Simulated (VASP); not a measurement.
# RbMg3 (Pmm2) in VASP: a series of runs

RbMg3 is run at these levels: PBE; tasks: single point.

Program: VASP 6.6.1. These are calculated values, not measurements. Logs are shortened: lines on timing, memory, paths and dates and some standing lists are left out, and cuts for length are marked.

**1. The cell of the first run**

It takes space group Pmm2 (No. 25, orthorhombic). The conventional cell has a = 3.533 Å, b = 4.859 Å, c = 8.894 Å, α = 90.00°, β = 90.00°, γ = 90.00°. Rb (site symmetry mm2) has 2 Rb at 3.53 Å and 6 Mg at 3.85 to 4.19 Å within 4.6 Å. Mg (site symmetry mm2) has 8 Mg at 3.15 to 3.53 Å within 4.1 Å. Mg (site symmetry mm2) has 6 Mg at 3.22 to 3.54 Å and 4 Rb at 3.85 Å within 4.2 Å. Mg (site symmetry mm2) has 8 Mg at 3.15 to 3.54 Å within 4.1 Å.

**2. Single point, PBE (Cs replaced by Rb, lengths x 0.978, strained)**

INCAR reads:

```
PREC = Accurate ; ENCUT = 520
EDIFF = 1E-7 ; ISMEAR = 0
SIGMA = 0.1 ; LREAL = False
LASPH = True ; NELM = 100
ALGO = Normal ; ISIF = 2
LWAVE = False ; LCHARG = False
GGA = PE ; NBANDS = 16
```

KPOINTS reads:

```
Automatic mesh
0
Gamma
  12 10 6
```

POSCAR reads:

```
RbMg3
1.0
    3.5329858046      0.0000000000      0.0000000000
    0.0000000000      4.8586305337      0.0000000000
    0.0000000000      0.0000000000      8.8941308521
Rb Mg
1 3
Direct
    0.5000000000      0.0000000000      0.1508468212
    0.0000000000      0.0000000000      0.6599920953
    0.0000000000      0.5000000000      0.4219491163
    0.5000000000      0.5000000000      0.7672119672
```

Potentials or basis: VASP PAW PBE potentials, release 64 (Rb_sv, Mg).

The run is started by

```sh
$ cat potpaw_PBE.64/Rb_sv/POTCAR potpaw_PBE.64/Mg/POTCAR > POTCAR
$ mpirun -np 1 vasp_std > vasp.out
```

OUTCAR:

```text
PREC = Accurate
   ENCUT = 520
   EDIFF = 1E-7
   ISMEAR = 0
   LREAL = False
   LASPH = True
   NELM = 100
   ISIF = 2
   GGA = PE

 ion  position               nearest neighbor table
   1  0.500  0.000  0.151-   3 3.85   3 3.85   3 3.85   3 3.85   4 4.19   4 4.19   2 4.71   2 4.71

   2  0.000  0.000  0.660-   4 3.15   4 3.15   4 3.15   4 3.15   3 3.22   3 3.22   1 4.71   1 4.71

   3  0.000  0.500  0.422-   2 3.22   2 3.22   4 3.54   4 3.54   1 3.85   1 3.85   1 3.85   1 3.85

   4  0.500  0.500  0.767-   2 3.15   2 3.15   2 3.15   2 3.15   3 3.54   3 3.54   1 4.19   1 4.19

  LATTYP: Found a simple orthorhombic cell.
 ALAT       =     3.5329858046
 B/A-ratio  =     1.3752193760
 C/A-ratio  =     2.5174544547

  Lattice vectors:

 A1 = (   3.5329858046,   0.0000000000,   0.0000000000)
 A2 = (   0.0000000000,   4.8586305337,   0.0000000000)
 A3 = (   0.0000000000,   0.0000000000,   8.8941308521)

Analysis of symmetry for initial positions (statically):
=====================================================================
 Subroutine PRICEL returns:
 Original cell was already a primitive cell.

 Routine SETGRP: Setting up the symmetry group for a
 simple orthorhombic supercell.

 Subroutine GETGRP returns: Found  4 space group operations
 (whereof  4 operations were pure point group operations)
 out of a pool of  8 trial point group operations.

The static configuration has the point symmetry C_2v.

Analysis of symmetry for dynamics (positions and initial velocities):
=====================================================================
 Subroutine PRICEL returns:
 Original cell was already a primitive cell.

 Routine SETGRP: Setting up the symmetry group for a
 simple orthorhombic supercell.

 Subroutine GETGRP returns: Found  4 space group operations
 (whereof  4 operations were pure point group operations)
 out of a pool of  8 trial point group operations.

The dynamic configuration has the point symmetry C_2v.

 Subroutine INISYM returns: Found  4 space group operations
 (whereof  4 operations are pure point group operations),
 and found     1 'primitive' translations

----------------------------------------------------------------------------------------

                                     Primitive cell

  volume of cell :     152.6720

  direct lattice vectors                    reciprocal lattice vectors
     3.532985805  0.000000000  0.000000000     0.283046708  0.000000000  0.000000000
     0.000000000  4.858630534  0.000000000     0.000000000  0.205819313  0.000000000
     0.000000000  0.000000000  8.894130852     0.000000000  0.000000000  0.112433696

  length of vectors
     3.532985805  4.858630534  8.894130852     0.283046708  0.205819313  0.112433696

  position of ions in fractional coordinates (direct lattice)
     0.500000000  0.000000000  0.150846821
     0.000000000  0.000000000  0.659992095
     0.000000000  0.500000000  0.421949116
     0.500000000  0.500000000  0.767211967

  ion indices of the primitive-cell ions
   primitive index   ion index
                 1           1
                 2           2
                 3           3
                 4           4

----------------------------------------------------------------------------------------

 KPOINTS: Automatic mesh

Automatic generation of k-mesh.
 Grid dimensions read from file:
 generate k-points for:   12   10    6

 Generating k-lattice:

  Cartesian coordinates                     Fractional coordinates (reciprocal lattice)
     0.023587226  0.000000000  0.000000000     0.083333333  0.000000000  0.000000000
     0.000000000  0.020581931  0.000000000     0.000000000  0.100000000  0.000000000
     0.000000000  0.000000000  0.018738949     0.000000000  0.000000000  0.166666667

  Length of vectors
     0.023587226  0.020581931  0.018738949

  Shift w.r.t. Gamma in fractional coordinates (k-lattice)
     0.000000000  0.000000000  0.000000000

 Subroutine IBZKPT returns following result:
 ===========================================

 Found    168 irreducible k-points:

 Following reciprocal coordinates:
            Coordinates               Weight
  0.000000  0.000000  0.000000      1.000000
  0.083333  0.000000  0.000000      2.000000
  0.166667  0.000000  0.000000      2.000000
  0.250000  0.000000  0.000000      2.000000
  0.333333  0.000000  0.000000      2.000000
  0.416667  0.000000  0.000000      2.000000
[... 16 lines left out ...]
  0.083333  0.300000  0.000000      4.000000
  0.166667  0.300000  0.000000      4.000000
 [... further k-points ...]
   k-points           NKPTS =    168   k-points in BZ     NKDIM =    168   number of bands    NBANDS=     16
   number of dos      NEDOS =    301   number of ions     NIONS =      4
   total plane-waves  NPLWV =  70560
   dimension x,y,z NGX =    28 NGY =   36 NGZ =   70
   dimension x,y,z NGXF=    56 NGYF=   72 NGZF=  140
   ions per type =               1   3
   NGX,Y,Z   is equivalent  to a cutoff of  13.18, 12.32, 13.08 a.u.
   NGXF,Y,Z  is equivalent  to a cutoff of  26.35, 24.64, 26.17 a.u.
 SYSTEM =  unknown system
   PREC   = accura    normal or accurate (medium, high low for compatibility)
   ISTART =      0    job   : 0-new  1-cont  2-samecut
   ICHARG =      2    charge: 1-file 2-atom 10-const
   ISPIN  =      1    spin polarized calculation?
   LNONCOLLINEAR =      F non collinear calculations
   LSORBIT =      F    spin-orbit coupling
   LASPH  =      T    aspherical Exc in radial PAW
   ENCUT  =  520.0 eV  38.22 Ry    6.18 a.u.   6.57  9.03 16.54*2*pi/ulx,y,z
   NELM   =    100;   NELMIN=  2; NELMDL= -5     # of ELM steps
   EDIFF  = 0.1E-06   stopping-criterion for ELM
   LREAL  =      F    real-space projection
   EDIFFG = 0.1E-05   stopping-criterion for IOM
   NSW    =      0    number of steps for IOM
   IBRION =     -1    ionic relax: 0-MD 1-quasi-New 2-CG
   NFREE  =      0    steps in history (QN), initial steepest desc. (CG)
   ISIF   =      2    stress and relaxation
   ISYM   =      2    0-nonsym 1-usesym 2-fastsym
   POTIM  = 0.5000    time-step for ionic-motion
   TEBEG  =    0.0;   TEEND  =   0.0 temperature during run
   PSTRESS=    0.0 pullay stress
   NELECT =      15.0000    total number of electrons
   NUPDOWN=      -1.0000    fix difference up-down
   EMIN   =  10.00;   EMAX   =-10.00  energy-range for DOS
   EFERMI =   0.00;   METHOD = LEGACY
   ISMEAR =     0;   SIGMA  =   0.10  broadening in eV -4-tet -1-fermi 0-gaus
   EFERMI_NEDOS =   21; number of points for ismear=-14 and -15
   IALGO  =     38    algorithm
   IMIX   =      4    mixing-type and parameters
     AMIX     =   0.40;   BMIX     =  1.00
     AMIX_MAG =   1.60;   BMIX_MAG =  1.00
  volume/ion in A,a.u.               =      38.17       257.57
  Fermi-wavevector in a.u.,A,eV,Ry     =   0.755415  1.427527  7.764185  0.570652
  Thomas-Fermi vector in A             =   1.853304
   LORBIT       =      0    0 simple, 1 ext, 2 COOP (PROOUT), +10 PAW based schemes
   GGA     = PE    functional components
   LHFCALC =     F    Hartree Fock is set to
   AEXX    =    0.0000 exact exchange contribution
   IVDW    =     0    specifies the selected vdW correction
   LEPSILON=     F    determine dielectric tensor
   LRPA    =     F    only Hartree local field effects (RPA)
 non-spin polarized calculation
 Gauss-broadening in eV      SIGMA  =   0.10
  energy-cutoff  :      520.00
  volume of cell :      152.67
 maximum number of plane-waves:      4160
 NGX is ok and might be reduce to    28
   NGX = 13   NGY = 19   NGZ = 33

 number of electron      15.0000000 magnetization

 Free energy of the ion-electron system (eV)
  ---------------------------------------------------
  ext. energy  EPLUGINS =         0.00000000
  ---------------------------------------------------
  free energy    TOTEN  =        -4.36571753 eV

  energy without entropy =       -4.35045348  energy(sigma->0) =       -4.35808550

 E-fermi :   0.9943     XC(G=0):  -7.1655

 val. band max:        0.9888895038   @ k =   0.2500   0.5000   0.0000
 cond. band min:       0.9949253424   @ k =   0.2500   0.3000   0.1667
 fundamental gap:      0.0060358387
 Fermi energy:         0.9943432507

 k-point     1 :       0.0000    0.0000    0.0000
  band No.  band energies     occupation
      1     -27.5046      2.00000
      2     -11.5764      2.00000
      3     -11.5454      2.00000
      4     -11.1881      2.00000
      5      -4.3291      2.00000
      6      -1.8235      2.00000
[... 8 lines left out ...]
     15       6.1421      0.00000
     16       6.8131      0.00000

 k-point     2 :       0.0833    0.0000    0.0000
  band No.  band energies     occupation
      1     -27.4977      2.00000
      2     -11.5662      2.00000
      3     -11.5360      2.00000
      4     -11.2669      2.00000
      5      -4.2446      2.00000
      6      -1.7451      2.00000
[... 8 lines left out ...]
     15       5.7521      0.00000
     16       6.0665      0.00000

 k-point     3 :       0.1667    0.0000    0.0000
  band No.  band energies     occupation
      1     -27.4788      2.00000
      2     -11.5382      2.00000
      3     -11.5101      2.00000
      4     -11.4745      2.00000
      5      -3.9923      2.00000
      6      -1.5135      2.00000
[... 8 lines left out ...]
     15       5.0984      0.00000
     16       5.7992      0.00000

 k-point     4 :       0.2500    0.0000    0.0000
  band No.  band energies     occupation
      1     -27.4528      2.00000
      2     -11.7439      2.00000
      3     -11.4983      2.00000
      4     -11.4743      2.00000
      5      -3.5750      2.00000
      6      -1.1370      2.00000
[... 8 lines left out ...]
     15       5.0515      0.00000
     16       5.3924      0.00000

 k-point     5 :       0.3333    0.0000    0.0000
  band No.  band energies     occupation
      1     -27.4265      2.00000
      2     -11.9972      2.00000
      3     -11.4585      2.00000
      4     -11.4380      2.00000
      5      -2.9966      2.00000
      6      -0.6311      2.00000
[... 8 lines left out ...]
     15       4.8839      0.00000
     16       5.1194      0.00000

 k-point     6 :       0.4167    0.0000    0.0000
  band No.  band energies     occupation
      1     -27.4071      2.00000
      2     -12.1744      2.00000
      3     -11.4290      2.00000
      4     -11.4111      2.00000
      5      -2.2646      2.00000
      6      -0.3492      2.00000
[... 8 lines left out ...]
     15       5.2288      0.00000
     16       5.2891      0.00000
[... 267 lines left out ...]
 k-point    21 :       0.5000    0.2000    0.0000
  band No.  band energies     occupation
      1     -27.3992      2.00000
      2     -12.2331      2.00000
      3     -11.4255      2.00000
      4     -11.4151      2.00000
      5      -1.2968      2.00000
      6      -0.9348      2.00000
[... 8 lines left out ...]
     15       4.9264      0.00000
     16       5.3255      0.00000

 k-point    22 :       0.0000    0.3000    0.0000
  band No.  band energies     occupation
      1     -27.5030      2.00000
      2     -11.6066      2.00000
      3     -11.5675      2.00000
      4     -11.1856      2.00000
      5      -3.7603      2.00000
      6      -1.4758      2.00000
[... 8 lines left out ...]
     15       6.5306      0.00000
     16       7.2176      0.00000

 k-point    23 :       0.0833    0.3000    0.0000
  band No.  band energies     occupation
      1     -27.4962      2.00000
      2     -11.5962      2.00000
      3     -11.5575      2.00000
      4     -11.2638      2.00000
      5      -3.6770      2.00000
      6      -1.3980      2.00000
[... 8 lines left out ...]
     15       6.1360      0.00000
     16       6.4937      0.00000

 k-point    24 :       0.1667    0.3000    0.0000
  band No.  band energies     occupation
      1     -27.4773      2.00000
      2     -11.5677      2.00000
      3     -11.5300      2.00000
      4     -11.4699      2.00000
      5      -3.4280      2.00000
      6      -1.1662      2.00000
[... 8 lines left out ...]
     15       5.7900      0.00000
     16       6.0794      0.00000

 [... further k-points ...]
[... 5 lines left out ...]
  --------------------------------------------------------------------------------------
  -------------------------------------------------------------------------------------
  Total       -1.0450423      0.0764339     -1.4308547      0.0000000      0.0000000      0.0000000
  in kB      -10.9669326      0.8021159    -15.0157438      0.0000000      0.0000000      0.0000000
  external PRESSURE =      -8.3935202 kB  Pullay stress =       0.0000000 kB

 VOLUME and BASIS-vectors are now :
 -----------------------------------------------------------------------------
  energy-cutoff  :      520.00
  volume of cell :      152.67
      direct lattice vectors                 reciprocal lattice vectors
     3.532985805  0.000000000  0.000000000     0.283046708  0.000000000  0.000000000
     0.000000000  4.858630534  0.000000000     0.000000000  0.205819313  0.000000000
     0.000000000  0.000000000  8.894130852     0.000000000  0.000000000  0.112433696

 POSITION                                       TOTAL-FORCE (eV/Angst)
 -----------------------------------------------------------------------------------
      1.76649      0.00000      1.34165         0.000000      0.000000     -0.232070
      0.00000      0.00000      5.87006         0.000000      0.000000     -0.040932
      0.00000      2.42932      3.75287         0.000000      0.000000      0.469308
      1.76649      2.42932      6.82368         0.000000      0.000000     -0.196306
 -----------------------------------------------------------------------------------
    total drift:                                0.000000     -0.000000      0.000088

  FREE ENERGIE OF THE ION-ELECTRON SYSTEM (eV)
  ---------------------------------------------------
  free  energy   TOTEN  =        -4.3657175254 eV

  energy  without entropy=       -4.3504534843  energy(sigma->0) =       -4.35808550
```

Run time: 4.2 min. Hardware: 1 thread of Intel Xeon Platinum 8488C (Sapphire Rapids), shared host; peak memory 0.55 GiB.

Results:

```
Free energy   : -4.3657 eV
Pressure      : -0.8 GPa
Largest force : 0.469 eV/Å
```

Forces in eV/Å, atoms in the order of the input:
```
Rb   0.000  0.000 -0.232
Mg   0.000  0.000 -0.041
Mg   0.000  0.000  0.469
Mg   0.000  0.000 -0.196
```

Caveat: the cell differs from its parent crystal (Cs replaced by Rb, lengths x 0.978, strained).

**3. Single point, PBE (Cs replaced by Rb, lengths x 0.978, strained)**

INCAR reads:

```
ALGO = Normal
EDIFF = 1E-6
ENCUT = 520
GGA = PE
ISIF = 2
ISMEAR = 0
LASPH = T
LCHARG = F
LREAL = F
LWAVE = F
NBANDS = 16
NELM = 100
PREC = Accurate
SIGMA = 0.1
```

KPOINTS reads:

```
k-points
0
Gamma
  6 4 2
```

POSCAR is that of step 2.

Potentials or basis: VASP PAW PBE potentials, release 64 (Rb_sv, Mg).

The run is started by

```sh
$ cat potpaw_PBE.64/Rb_sv/POTCAR potpaw_PBE.64/Mg/POTCAR > POTCAR
$ mpirun -np 1 vasp_std > vasp.out
```

Run time: 44 s. Hardware: 1 thread of Intel Xeon Platinum 8488C (Sapphire Rapids), shared host; peak memory 0.26 GiB.

Results (log left out):

```yaml
Free_energy: -4.3616 eV
Pressure: -0.9 GPa
Largest_force: 0.409 eV/Å
```

Forces in eV/Å, atoms in the order of the input:
```
Rb   0.000  0.000 -0.219
Mg   0.000  0.000 -0.038
Mg   0.000  0.000  0.409
Mg   0.000  0.000 -0.152
```

Stress tensor (GPa, compression positive):
```
-0.55  0.00  0.00
 0.00 -0.54  0.00
 0.00  0.00 -1.53
```

Levels at points of the mesh, in eV from the Fermi level:
| k point | band 5 | band 6 | band 7 | band 8 | band 9 | band 10 |
| --- | --- | --- | --- | --- | --- | --- |
| (0.00, 0.00, 0.00) | -5.45 | -2.93 | -1.67 | 0.35 | 1.24 | 2.20 |
| (0.50, 0.00, 0.00) | -2.65 | -2.30 | -0.61 | 0.21 | 1.27 | 1.46 |
| (0.00, 0.50, 0.00) | -4.09 | -3.60 | -2.12 | -0.68 | -0.23 | 0.66 |
| (0.50, 0.50, 0.00) | -1.50 | -0.89 | -0.73 | -0.66 | 0.30 | 0.77 |
| (0.00, 0.00, 0.50) | -5.37 | -3.44 | -0.34 | 0.29 | 0.34 | 1.45 |
| (0.50, 0.00, 0.50) | -2.68 | -2.21 | -0.53 | -0.35 | 1.53 | 2.63 |
| (0.00, 0.50, 0.50) | -4.10 | -3.52 | -2.17 | -1.23 | 0.21 | 1.89 |
| (0.50, 0.50, 0.50) | -1.42 | -0.92 | -0.81 | -0.59 | -0.16 | 0.87 |

Caveat: the cell differs from its parent crystal (Cs replaced by Rb, lengths x 0.978, strained).
